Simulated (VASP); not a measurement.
# CdPd (P4/mmm) in VASP: further runs

The runs below take CdPd through electric field gradients, with PBEsol.

Program: VASP 6.6.1. These are calculated values, not measurements. Logs are shortened: lines on timing, memory, paths and dates and some standing lists are left out, and cuts for length are marked.

### Step 1. The cell of the first run

The structure is tetragonal, space group P4/mmm (No. 123). Conventional cell: a = 2.987 Å, b = 2.987 Å, c = 3.582 Å, α = 90.00°, β = 90.00°, γ = 90.00°. Cd (site symmetry 4/mmm) has 8 Pd at 2.77 Å and 6 Cd at 2.99 to 3.58 Å within 3.6 Å. Within 3.6 Å of Pd (site symmetry 4/mmm) lie 8 Cd at 2.77 Å and 6 Pd at 2.99 to 3.58 Å.

### Step 2. Electric field gradients, PBEsol (15.98 Å³/atom)

The input, INCAR:

```
PREC     = Accurate       # precision mode
ENCUT    = 520            # plane-wave cutoff, eV
EDIFF    = 1E-8           # SCF threshold, eV
ISMEAR   = -1             # smearing method
SIGMA    = 0.05           # smearing width, eV
LREAL    = False          # projectors in reciprocal space
LASPH    = True           # aspherical terms in the spheres
NELM     = 60             # most SCF steps
ALGO     = Normal         # electronic algorithm
ISIF     = 2              # what is computed and relaxed
LWAVE    = False          # write WAVECAR
LCHARG   = False          # write CHGCAR
GGA      = PS             # functional
LEFG     = True         
NBANDS   = 18             # bands
```

The input, KPOINTS:

```
regular mesh
0
Gamma
  11 11 9
```

The input, POSCAR:

```
CdPd
1.0
    2.9866814705      0.0000000000      0.0000000000
    0.0000000000      2.9866814705      0.0000000000
    0.0000000000      0.0000000000      3.5819264168
Cd Pd
1 1
Direct
    0.0000000000      0.0000000000      0.0000000000
    0.5000000000      0.5000000000      0.5000000000
```

Potentials or basis: VASP PAW PBE potentials, release 64 (Cd, Pd).

The run is started by

```
cat potpaw_PBE.64/Cd/POTCAR potpaw_PBE.64/Pd/POTCAR > POTCAR
mpirun -np 1 vasp_std > vasp.out
```

OUTCAR:

```text
PREC = Accurate
   ENCUT = 520
   EDIFF = 1E-8
   ISMEAR = -1
   LREAL = False
   LASPH = True
   NELM = 60
   ISIF = 2
   GGA = PS

 ion  position               nearest neighbor table
   1  0.000  0.000  0.000-   2 2.77   2 2.77   2 2.77   2 2.77   2 2.77   2 2.77   2 2.77   2 2.77

   2  0.500  0.500  0.500-   1 2.77   1 2.77   1 2.77   1 2.77   1 2.77   1 2.77   1 2.77   1 2.77

  LATTYP: Found a simple tetragonal cell.
 ALAT       =     2.9866814705
 C/A-ratio  =     1.1992997754

  Lattice vectors:

 A1 = (   2.9866814705,   0.0000000000,   0.0000000000)
 A2 = (   0.0000000000,   2.9866814705,   0.0000000000)
 A3 = (   0.0000000000,   0.0000000000,   3.5819264168)

Analysis of symmetry for initial positions (statically):
=====================================================================
 Subroutine PRICEL returns:
 Original cell was already a primitive cell.

 Routine SETGRP: Setting up the symmetry group for a
 simple tetragonal supercell.

 Subroutine GETGRP returns: Found 16 space group operations
 (whereof 16 operations were pure point group operations)
 out of a pool of 16 trial point group operations.

The static configuration has the point symmetry D_4h.

Analysis of symmetry for dynamics (positions and initial velocities):
=====================================================================
 Subroutine PRICEL returns:
 Original cell was already a primitive cell.

 Routine SETGRP: Setting up the symmetry group for a
 simple tetragonal supercell.

 Subroutine GETGRP returns: Found 16 space group operations
 (whereof 16 operations were pure point group operations)
 out of a pool of 16 trial point group operations.

The dynamic configuration has the point symmetry D_4h.

 Subroutine INISYM returns: Found 16 space group operations
 (whereof 16 operations are pure point group operations),
 and found     1 'primitive' translations

----------------------------------------------------------------------------------------

                                     Primitive cell

  volume of cell :      31.9517

  direct lattice vectors                    reciprocal lattice vectors
     2.986681471  0.000000000  0.000000000     0.334819769  0.000000000  0.000000000
     0.000000000  2.986681471  0.000000000     0.000000000  0.334819769  0.000000000
     0.000000000  0.000000000  3.581926417     0.000000000  0.000000000  0.279179381

  length of vectors
     2.986681471  2.986681471  3.581926417     0.334819769  0.334819769  0.279179381

  position of ions in fractional coordinates (direct lattice)
     0.000000000  0.000000000  0.000000000
     0.500000000  0.500000000  0.500000000

  ion indices of the primitive-cell ions
   primitive index   ion index
                 1           1
                 2           2

----------------------------------------------------------------------------------------

 KPOINTS: regular mesh

Automatic generation of k-mesh.
 Grid dimensions read from file:
 generate k-points for:   11   11    9

 Generating k-lattice:

  Cartesian coordinates                     Fractional coordinates (reciprocal lattice)
     0.030438161  0.000000000  0.000000000     0.090909091  0.000000000  0.000000000
     0.000000000  0.030438161  0.000000000     0.000000000  0.090909091  0.000000000
     0.000000000  0.000000000  0.031019931     0.000000000  0.000000000  0.111111111

  Length of vectors
     0.030438161  0.030438161  0.031019931

  Shift w.r.t. Gamma in fractional coordinates (k-lattice)
     0.000000000  0.000000000  0.000000000

 Subroutine IBZKPT returns following result:
 ===========================================

 Found    105 irreducible k-points:

 Following reciprocal coordinates:
            Coordinates               Weight
  0.000000  0.000000  0.000000      1.000000
  0.090909  0.000000  0.000000      4.000000
  0.181818  0.000000  0.000000      4.000000
  0.272727  0.000000  0.000000      4.000000
  0.363636  0.000000  0.000000      4.000000
  0.454545  0.000000  0.000000      4.000000
[... 16 lines left out ...]
  0.090909  0.000000  0.111111      8.000000
  0.181818  0.000000  0.111111      8.000000
 [... further k-points ...]
   k-points           NKPTS =    105   k-points in BZ     NKDIM =    105   number of bands    NBANDS=     18
   number of dos      NEDOS =    301   number of ions     NIONS =      2
   total plane-waves  NPLWV =  16128
   dimension x,y,z NGX =    24 NGY =   24 NGZ =   28
   dimension x,y,z NGXF=    48 NGYF=   48 NGZF=   56
   ions per type =               1   1
   NGX,Y,Z   is equivalent  to a cutoff of  13.36, 13.36, 13.00 a.u.
   NGXF,Y,Z  is equivalent  to a cutoff of  26.72, 26.72, 25.99 a.u.
 SYSTEM =  unknown system
   PREC   = accura    normal or accurate (medium, high low for compatibility)
   ISTART =      0    job   : 0-new  1-cont  2-samecut
   ICHARG =      2    charge: 1-file 2-atom 10-const
   ISPIN  =      1    spin polarized calculation?
   LNONCOLLINEAR =      F non collinear calculations
   LSORBIT =      F    spin-orbit coupling
   LASPH  =      T    aspherical Exc in radial PAW
   ENCUT  =  520.0 eV  38.22 Ry    6.18 a.u.   5.55  5.55  6.66*2*pi/ulx,y,z
   NELM   =     60;   NELMIN=  2; NELMDL= -5     # of ELM steps
   EDIFF  = 0.1E-07   stopping-criterion for ELM
   LREAL  =      F    real-space projection
   EDIFFG = 0.1E-06   stopping-criterion for IOM
   NSW    =      0    number of steps for IOM
   IBRION =     -1    ionic relax: 0-MD 1-quasi-New 2-CG
   NFREE  =      0    steps in history (QN), initial steepest desc. (CG)
   ISIF   =      2    stress and relaxation
   ISYM   =      2    0-nonsym 1-usesym 2-fastsym
   POTIM  = 0.5000    time-step for ionic-motion
   TEBEG  =    0.0;   TEEND  =   0.0 temperature during run
   PSTRESS=    0.0 pullay stress
   NELECT =      22.0000    total number of electrons
   NUPDOWN=      -1.0000    fix difference up-down
   EMIN   =  10.00;   EMAX   =-10.00  energy-range for DOS
   EFERMI =   0.00;   METHOD = LEGACY
   ISMEAR =    -1;   SIGMA  =   0.05  broadening in eV -4-tet -1-fermi 0-gaus
   EFERMI_NEDOS =   21; number of points for ismear=-14 and -15
   IALGO  =     38    algorithm
   IMIX   =      4    mixing-type and parameters
     AMIX     =   0.40;   BMIX     =  1.00
     AMIX_MAG =   1.60;   BMIX_MAG =  1.00
  volume/ion in A,a.u.               =      15.98       107.81
  Fermi-wavevector in a.u.,A,eV,Ry     =   1.445609  2.731805 28.433264  2.089786
  Thomas-Fermi vector in A             =   2.563772
   LORBIT       =      0    0 simple, 1 ext, 2 COOP (PROOUT), +10 PAW based schemes
   GGA     = PS    functional components
   LHFCALC =     F    Hartree Fock is set to
   AEXX    =    0.0000 exact exchange contribution
   IVDW    =     0    specifies the selected vdW correction
   LEPSILON=     F    determine dielectric tensor
   LRPA    =     F    only Hartree local field effects (RPA)
 non-spin polarized calculation
  energy-cutoff  :      520.00
  volume of cell :       31.95
 maximum number of plane-waves:       882
 NGX is ok and might be reduce to    24
   NGX = 11   NGY = 11   NGZ = 13

 number of electron      22.0000005 magnetization

 Free energy of the ion-electron system (eV)
  ---------------------------------------------------
  ext. energy  EPLUGINS =         0.00000000
  ---------------------------------------------------
  free energy    TOTEN  =        -7.97312745 eV

  energy without entropy =       -7.97016483  energy(sigma->0) =       -7.97164614

 E-fermi :   6.7176     XC(G=0): -12.8804

 val. band max:        6.7167474213   @ k =   0.2727   0.1818   0.4444
 cond. band min:       6.8287150376   @ k =   0.4545   0.4545   0.1111
 fundamental gap:      0.1119676164
 Fermi energy:         6.7176217814

 k-point     1 :       0.0000    0.0000    0.0000
  band No.  band energies     occupation
      1      -2.8440      2.00000
      2      -2.7116      2.00000
      3      -2.2381      2.00000
      4      -1.6914      2.00000
      5      -1.6914      2.00000
      6      -1.4111      2.00000
[... 10 lines left out ...]
     17      22.1297      0.00000
     18      23.2447      0.00000
[... 463 lines left out ...]
 k-point    24 :       0.1818    0.0000    0.1111
  band No.  band energies     occupation
      1      -2.6859      2.00000
      2      -2.3631      2.00000
      3      -1.9159      2.00000
      4      -1.6521      2.00000
      5      -1.5187      2.00000
      6      -1.3909      2.00000
[... 10 lines left out ...]
     17      22.4073      0.00000
     18      24.0215      0.00000

 [... further k-points ...]

------------------------ aborting loop because EDIFF is reached ----------------------------------------

  FORCE on cell =-STRESS in cart. coord.  units (eV):
  Direction    XX          YY          ZZ          XY          YZ          ZX
  --------------------------------------------------------------------------------------
  -------------------------------------------------------------------------------------
  Total        1.0604099      1.0604099      1.2621856      0.0000000     -0.0000000      0.0000000
  in kB       53.1728431     53.1728431     63.2906174      0.0000000     -0.0000000      0.0000000
  external PRESSURE =      56.5454345 kB  Pullay stress =       0.0000000 kB

 VOLUME and BASIS-vectors are now :
 -----------------------------------------------------------------------------
  energy-cutoff  :      520.00
  volume of cell :       31.95
      direct lattice vectors                 reciprocal lattice vectors
     2.986681471  0.000000000  0.000000000     0.334819769  0.000000000  0.000000000
     0.000000000  2.986681471  0.000000000     0.000000000  0.334819769  0.000000000
     0.000000000  0.000000000  3.581926417     0.000000000  0.000000000  0.279179381

 POSITION                                       TOTAL-FORCE (eV/Angst)
 -----------------------------------------------------------------------------------
      0.00000      0.00000      0.00000         0.000000      0.000000      0.000000
      1.49334      1.49334      1.79096         0.000000      0.000000      0.000000
 -----------------------------------------------------------------------------------
    total drift:                                0.000000      0.000000     -0.000000

  FREE ENERGIE OF THE ION-ELECTRON SYSTEM (eV)
  ---------------------------------------------------
  free  energy   TOTEN  =        -7.9731274546 eV

  energy  without entropy=       -7.9701648319  energy(sigma->0) =       -7.97164614

 Electric field gradients (V/A^2)
---------------------------------------------------------------------
 ion       V_xx      V_yy      V_zz      V_xy      V_xz      V_yz
---------------------------------------------------------------------
   1      17.180    17.180   -34.360    -0.000    -0.000     0.000
   2     -14.739   -14.739    29.479    -0.000    -0.000    -0.000
---------------------------------------------------------------------

 Electric field gradients after diagonalization (V/A^2)
 (convention: |V_zz| > |V_xx| > |V_yy|)
----------------------------------------------------------------------
 ion       V_xx      V_yy      V_zz     asymmetry (V_yy - V_xx)/ V_zz
----------------------------------------------------------------------
   1      17.180    17.180   -34.360       0.000
   2     -14.739   -14.739    29.479       0.000
----------------------------------------------------------------------

           NMR quadrupolar parameters

 Cq : quadrupolar parameter    Cq=e*Q*V_zz/h
 eta: asymmetry parameters     (V_yy - V_xx)/ V_zz
 Q  : nuclear electric quadrupole moment in mb (millibarn)
----------------------------------------------------------------------
 ion       Cq(MHz)       eta       Q (mb)
----------------------------------------------------------------------
   1      -0.083       0.000       1.000
   2       0.071       0.000       1.000
----------------------------------------------------------------------
```

It took 36 s on 1 thread of Intel Xeon 8481C, shared host; peak memory 0.19 GiB.

Results:

* Free energy: -7.9731 eV
* Pressure: 5.7 GPa
* Band gap on the k mesh: zero (bands 11 and 12 overlap by 5.27 eV)
* Largest electric field gradient by atom: Cd -34.4; Pd +29.5 V/Å²

Stress tensor (GPa, compression positive):
```
5.32 0.00 0.00
0.00 5.32 0.00
0.00 0.00 6.33
```

Levels at points of the mesh, in eV from the Fermi level:
```
           k point  band 8  band 9  band 10  band 11  band 12  band 13  band 14  band 15
(0.00, 0.00, 0.00)   -3.28   -1.78    -1.78    -1.49     3.12     8.34     8.34     9.68
```

Electric field gradients, principal values (V/Å²):
```
atom    least   middle  greatest (by size)
1 Cd   17.180   17.180             -34.360
2 Pd  -14.739  -14.739              29.479
```

Caveat: the cell stands under pressure; without QUAD_EFG the Cq values of the log hold for a quadrupole moment of 1 mb, not for the nuclei; the PAW data sets were made with another functional, which shifts forces and pressure a little.

(Part 1 of 3 ends here.)

The gap in the log of VASP goes by the Fermi energy; the results here count the filled bands.